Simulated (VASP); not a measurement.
# ScCo3B2 (P6/mmm) in VASP: relaxation of shape and atoms at fixed volume with PBEsol

Aim: the relaxation of shape and atoms at fixed volume of ScCo3B2 with PBEsol.

All numbers are computed with VASP 6.6.1; they aren't measurements. Logs are shortened: lines on timing, memory, paths and dates and some standing lists are left out, and cuts for length are marked.

### Step 1. The cell of the first run

The structure is hexagonal, space group P6/mmm (No. 191). The conventional cell has a = 4.744 Å, b = 4.744 Å, c = 2.872 Å, α = 90.00°, β = 90.00°, γ = 120.00°. Within 3.6 Å of Sc (site symmetry 6/mmm) lie 6 B at 2.74 Å and 12 Co at 2.77 Å and 2 Sc at 2.87 Å. Co (site symmetry mmm) has 4 B at 1.98 Å and 4 Co at 2.37 Å within 2.6 Å. Within 2.6 Å of B (site symmetry -6m2) lie 6 Co at 1.98 Å.

### Step 2. Relaxation of shape and atoms at fixed volume, PBEsol (9.33 Å³/atom)

Input file INCAR:

```
PREC = Accurate
ENCUT = 600
EDIFF = 1E-6
ISMEAR = 0
SIGMA = 0.1
LREAL = F
LASPH = T
NELM = 100
ALGO = Fast
ISIF = 4
LWAVE = F
LCHARG = F
GGA = PS
IBRION = 2
NSW = 50
EDIFFG = -0.01
```

Input file KPOINTS:

```
regular mesh
0
Gamma
  12 12 12
```

Input file POSCAR:

```
ScCo3B2
1.0
    4.7436557557      0.0000000000      0.0000000000
   -2.3718278779      4.1081263912      0.0000000000
    0.0000000000      0.0000000000      2.8717044830
Sc Co B
1 3 2
Direct
    0.0000000000      0.0000000000      0.0000000000
    0.5000000000      0.0000000000      0.5000000000
    0.5000000000      0.5000000000      0.5000000000
    0.0000000000      0.5000000000      0.5000000000
    0.3333333333      0.6666666667      0.0000000000
    0.6666666667      0.3333333333      0.0000000000
```

Potentials or basis: VASP PAW PBE potentials, release 64 (Sc_sv, Co, B).

Command:

```
$ cat potpaw_PBE.64/Sc_sv/POTCAR potpaw_PBE.64/Co/POTCAR potpaw_PBE.64/B/POTCAR > POTCAR
$ mpirun -np 1 vasp_std > vasp.out
```

OUTCAR:

```text
PREC = Accurate
   ENCUT = 600
   EDIFF = 1E-6
   ISMEAR = 0
   LREAL = F
   LASPH = T
   NELM = 100
   ISIF = 4
   GGA = PS
   IBRION = 2
   NSW = 50
   EDIFFG = -0.01

 ion  position               nearest neighbor table
   1  0.000  0.000  0.000-   5 2.74   6 2.74   5 2.74   6 2.74   6 2.74   5 2.74   3 2.77   3 2.77
                             3 2.77   3 2.77   4 2.77   4 2.77   4 2.77   4 2.77   2 2.77   2 2.77
   2  0.500  0.000  0.500-   5 1.98   6 1.98   5 1.98   6 1.98   4 2.37   4 2.37   3 2.37   3 2.37
                             1 2.77   1 2.77   1 2.77   1 2.77
   3  0.500  0.500  0.500-   5 1.98   6 1.98   5 1.98   6 1.98   2 2.37   2 2.37   4 2.37   4 2.37
                             1 2.77   1 2.77   1 2.77   1 2.77
   4  0.000  0.500  0.500-   5 1.98   6 1.98   5 1.98   6 1.98   2 2.37   2 2.37   3 2.37   3 2.37
                             1 2.77   1 2.77   1 2.77   1 2.77
   5  0.333  0.667  0.000-   2 1.98   2 1.98   4 1.98   4 1.98   3 1.98   3 1.98   1 2.74   1 2.74
                             1 2.74
   6  0.667  0.333  0.000-   2 1.98   2 1.98   4 1.98   4 1.98   3 1.98   3 1.98   1 2.74   1 2.74
                             1 2.74

  LATTYP: Found a hexagonal cell.
 ALAT       =     4.7436557557
 C/A-ratio  =     0.6053779260

  Lattice vectors:

 A1 = (   4.7436557557,   0.0000000000,   0.0000000000)
 A2 = (  -2.3718278779,   4.1081263912,   0.0000000000)
 A3 = (   0.0000000000,   0.0000000000,   2.8717044830)

Analysis of symmetry for initial positions (statically):
=====================================================================
 Subroutine PRICEL returns:
 Original cell was already a primitive cell.

 Routine SETGRP: Setting up the symmetry group for a
 hexagonal supercell.

 Subroutine GETGRP returns: Found 24 space group operations
 (whereof 24 operations were pure point group operations)
 out of a pool of 24 trial point group operations.

The static configuration has the point symmetry D_6h.

Analysis of symmetry for dynamics (positions and initial velocities):
=====================================================================
 Subroutine PRICEL returns:
 Original cell was already a primitive cell.

 Routine SETGRP: Setting up the symmetry group for a
 hexagonal supercell.

 Subroutine GETGRP returns: Found 24 space group operations
 (whereof 24 operations were pure point group operations)
 out of a pool of 24 trial point group operations.

The dynamic configuration has the point symmetry D_6h.

 Subroutine INISYM returns: Found 24 space group operations
 (whereof 24 operations are pure point group operations),
 and found     1 'primitive' translations

----------------------------------------------------------------------------------------

                                     Primitive cell

  volume of cell :      55.9624

  direct lattice vectors                    reciprocal lattice vectors
     4.743655756  0.000000000  0.000000000     0.210807877  0.121709985  0.000000000
    -2.371827878  4.108126391  0.000000000     0.000000000  0.243419969  0.000000000
     0.000000000  0.000000000  2.871704483     0.000000000  0.000000000  0.348225246

  length of vectors
     4.743655756  4.743655756  2.871704483     0.243419969  0.243419969  0.348225246

  position of ions in fractional coordinates (direct lattice)
     0.000000000  0.000000000  0.000000000
     0.500000000  0.000000000  0.500000000
     0.500000000  0.500000000  0.500000000
     0.000000000  0.500000000  0.500000000
     0.333333333  0.666666667  0.000000000
     0.666666667  0.333333333  0.000000000

  ion indices of the primitive-cell ions
   primitive index   ion index
                 1           1
                 2           2
[... 82 lines left out ...]
   ISIF   =      4    stress and relaxation
   ISYM   =      2    0-nonsym 1-usesym 2-fastsym
   POTIM  = 0.5000    time-step for ionic-motion
   TEBEG  =    0.0;   TEEND  =   0.0 temperature during run
   PSTRESS=    0.0 pullay stress
   NELECT =      44.0000    total number of electrons
   NUPDOWN=      -1.0000    fix difference up-down
   EMIN   =  10.00;   EMAX   =-10.00  energy-range for DOS
   EFERMI =   0.00;   METHOD = LEGACY
   ISMEAR =     0;   SIGMA  =   0.10  broadening in eV -4-tet -1-fermi 0-gaus
   EFERMI_NEDOS =   21; number of points for ismear=-14 and -15
   IALGO  =     68    algorithm
   IMIX   =      4    mixing-type and parameters
     AMIX     =   0.40;   BMIX     =  1.00
     AMIX_MAG =   1.60;   BMIX_MAG =  1.00
  volume/ion in A,a.u.               =       9.33        62.94
  Fermi-wavevector in a.u.,A,eV,Ry     =   1.510985  2.855348 31.063130  2.283076
  Thomas-Fermi vector in A             =   2.621102
   LORBIT       =      0    0 simple, 1 ext, 2 COOP (PROOUT), +10 PAW based schemes
   GGA     = PS    functional components
   LHFCALC =     F    Hartree Fock is set to
   AEXX    =    0.0000 exact exchange contribution
   IVDW    =     0    specifies the selected vdW correction
   LEPSILON=     F    determine dielectric tensor
   LRPA    =     F    only Hartree local field effects (RPA)
 conjugate gradient relaxation of ions
 non-spin polarized calculation
 RMM-DIIS sequential band-by-band and
 Gauss-broadening in eV      SIGMA  =   0.10
  energy-cutoff  :      600.00
  volume of cell :       55.96
 maximum number of plane-waves:      1902
 NGX is ok and might be reduce to    40
   NGX = 19   NGY = 19   NGZ = 11

--------------------------------------- Ionic step        1  -------------------------------------------

 number of electron      44.0000008 magnetization

 Free energy of the ion-electron system (eV)
  ---------------------------------------------------
  ext. energy  EPLUGINS =         0.00000000
  ---------------------------------------------------
  free energy    TOTEN  =       -47.38329091 eV

  energy without entropy =      -47.37234736  energy(sigma->0) =      -47.37781913

------------------------ aborting loop because EDIFF is reached ----------------------------------------

  FORCE on cell =-STRESS in cart. coord.  units (eV):
  Direction    XX          YY          ZZ          XY          YZ          ZX
  --------------------------------------------------------------------------------------
  -------------------------------------------------------------------------------------
  Total        5.8812720      5.8812720      6.0798099     -0.0000000      0.0000000      0.0000000
  in kB      168.3779206    168.3779206    174.0619634     -0.0000000      0.0000000      0.0000000
  external PRESSURE =     170.2726015 kB  Pullay stress =       0.0000000 kB

 VOLUME and BASIS-vectors are now :
 -----------------------------------------------------------------------------
  energy-cutoff  :      600.00
  volume of cell :       55.96
      direct lattice vectors                 reciprocal lattice vectors
     4.743655756  0.000000000  0.000000000     0.210807877  0.121709985  0.000000000
    -2.371827878  4.108126391  0.000000000     0.000000000  0.243419969  0.000000000
     0.000000000  0.000000000  2.871704483     0.000000000  0.000000000  0.348225246

 POSITION                                       TOTAL-FORCE (eV/Angst)
 -----------------------------------------------------------------------------------
      0.00000      0.00000      0.00000         0.000000     -0.000000      0.000000
      2.37183      0.00000      1.43585         0.000000     -0.000000      0.000000
      1.18591      2.05406      1.43585        -0.000000     -0.000000      0.000000
     -1.18591      2.05406      1.43585         0.000000     -0.000000      0.000000
     -0.00000      2.73875      0.00000         0.000000      0.000000      0.000000
      2.37183      1.36938      0.00000        -0.000000     -0.000000     -0.000000
 -----------------------------------------------------------------------------------
    total drift:                               -0.000000      0.000000     -0.000000

  FREE ENERGIE OF THE ION-ELECTRON SYSTEM (eV)
  ---------------------------------------------------
  free  energy   TOTEN  =       -47.3832909071 eV

  energy  without entropy=      -47.3723473572  energy(sigma->0) =      -47.37781913

--------------------------------------- Ionic step        2  -------------------------------------------

 number of electron      44.0000008 magnetization

 Free energy of the ion-electron system (eV)
  ---------------------------------------------------
  ext. energy  EPLUGINS =         0.00000000
  ---------------------------------------------------
  free energy    TOTEN  =       -47.38341856 eV

  energy without entropy =      -47.37228786  energy(sigma->0) =      -47.37785321

 E-fermi :   9.6179     XC(G=0): -13.3987

 val. band max:        9.5942333837   @ k =   0.1667   0.1667   0.3333
 cond. band min:       9.6371261536   @ k =   0.2500   0.0833   0.3333
 fundamental gap:      0.0428927699
 Fermi energy:         9.6179142375

 k-point     1 :       0.0000    0.0000    0.0000
  band No.  band energies     occupation
      1     -38.9480      2.00000
      2     -17.7022      2.00000
      3     -17.7022      2.00000
      4     -17.4273      2.00000
      5      -2.0860      2.00000
      6       3.3687      2.00000
[... 685 lines left out ...]
     25      11.3336      0.00000
     26      12.0812      0.00000

 [... further k-points ...]
[... 5 lines left out ...]
  --------------------------------------------------------------------------------------
  -------------------------------------------------------------------------------------
  Total        5.9166412      5.9166412      5.9747924     -0.0000000     -0.0000000      0.0000000
  in kB      169.3905234    169.3905234    171.0553637     -0.0000000     -0.0000000      0.0000000
  external PRESSURE =     169.9454702 kB  Pullay stress =       0.0000000 kB

 VOLUME and BASIS-vectors are now :
 -----------------------------------------------------------------------------
  energy-cutoff  :      600.00
  volume of cell :       55.96
      direct lattice vectors                 reciprocal lattice vectors
     4.741132947 -0.000000000  0.000000000     0.210920050  0.121774748 -0.000000000
    -2.370566473  4.105941575 -0.000000000     0.000000000  0.243549496 -0.000000000
     0.000000000  0.000000000  2.874761427    -0.000000000 -0.000000000  0.347854953

 POSITION                                       TOTAL-FORCE (eV/Angst)
 -----------------------------------------------------------------------------------
      2.37057      4.10594      0.00000         0.000000     -0.000000      0.000000
     -0.00000      4.10594      1.43738        -0.000000      0.000000      0.000000
      1.18528      2.05297      1.43738        -0.000000      0.000000      0.000000
      3.55585      2.05297      1.43738        -0.000000     -0.000000      0.000000
     -0.00000      2.73729     -0.00000        -0.000000     -0.000000     -0.000000
      2.37057      1.36865      2.87476         0.000000      0.000000      0.000000
 -----------------------------------------------------------------------------------
    total drift:                               -0.000000      0.000000     -0.000000

  FREE ENERGIE OF THE ION-ELECTRON SYSTEM (eV)
  ---------------------------------------------------
  free  energy   TOTEN  =       -47.3834185604 eV

  energy  without entropy=      -47.3722878555  energy(sigma->0) =      -47.37785321

 reached required accuracy - stopping structural energy minimisation
```

Wall time 5.4 min (1 thread of Oxide Virtual Turin-like, shared host); peak memory 0.35 GiB.

What came out:

- Free energy: -47.3834 eV
- Energy gained by relaxing: 0.0 meV/atom
- Ionic steps: 2
- Pressure after relaxing: 17.0 GPa
- Band gap on the k mesh: zero (bands 22 and 23 overlap by 0.81 eV)

The path:
| step | energy change (eV) | largest force (eV/Å) | pressure (GPa) | volume (Å³) |
| --- | --- | --- | --- | --- |
| 1 | 0.0000 | 0.0000 | 17.03 | 55.96 |
| 2 | -0.0001 | 0.0000 | 16.99 | 55.96 |

Final structure:
```cif
data_structure
_symmetry_space_group_name_H-M 'P 1'
_symmetry_Int_Tables_number 1
_cell_length_a 4.7411
_cell_length_b 4.7411
_cell_length_c 2.8748
_cell_angle_alpha 90.000
_cell_angle_beta 90.000
_cell_angle_gamma 120.000
_cell_volume 55.96
loop_
_atom_site_label
_atom_site_type_symbol
_atom_site_fract_x
_atom_site_fract_y
_atom_site_fract_z
_atom_site_occupancy
Sc1 Sc 0.00000 0.00000 0.00000 1
Co1 Co 0.50000 0.00000 0.50000 1
Co2 Co 0.50000 0.50000 0.50000 1
Co3 Co 0.00000 0.50000 0.50000 1
B1 B 0.33333 0.66667 0.00000 1
B2 B 0.66667 0.33333 0.00000 1
```

Levels at points of the mesh, in eV from the Fermi level:
```
           k point  band 18  band 19  band 20  band 21  band 22  band 23  band 24  band 25  band 26
(0.00, 0.00, 0.00)    -0.83    -0.83    -0.70    -0.70    -0.38     0.68     1.22     1.48     1.87
(0.50, 0.00, 0.00)    -1.44    -1.32    -1.32    -0.67    -0.52     0.76     1.50     1.53     3.05
(0.00, 0.00, 0.50)    -0.83    -0.81    -0.57    -0.57    -0.51    -0.51    -0.23    -0.23     0.69
(0.50, 0.00, 0.50)    -1.27    -0.81    -0.70    -0.69    -0.35    -0.23     0.10     1.54     2.39
```

Caveat: the PAW data sets were made with another functional, which shifts forces and pressure a little; the run has no spin polarisation.

The gap in the log of VASP goes by the Fermi energy; the results here count the filled bands.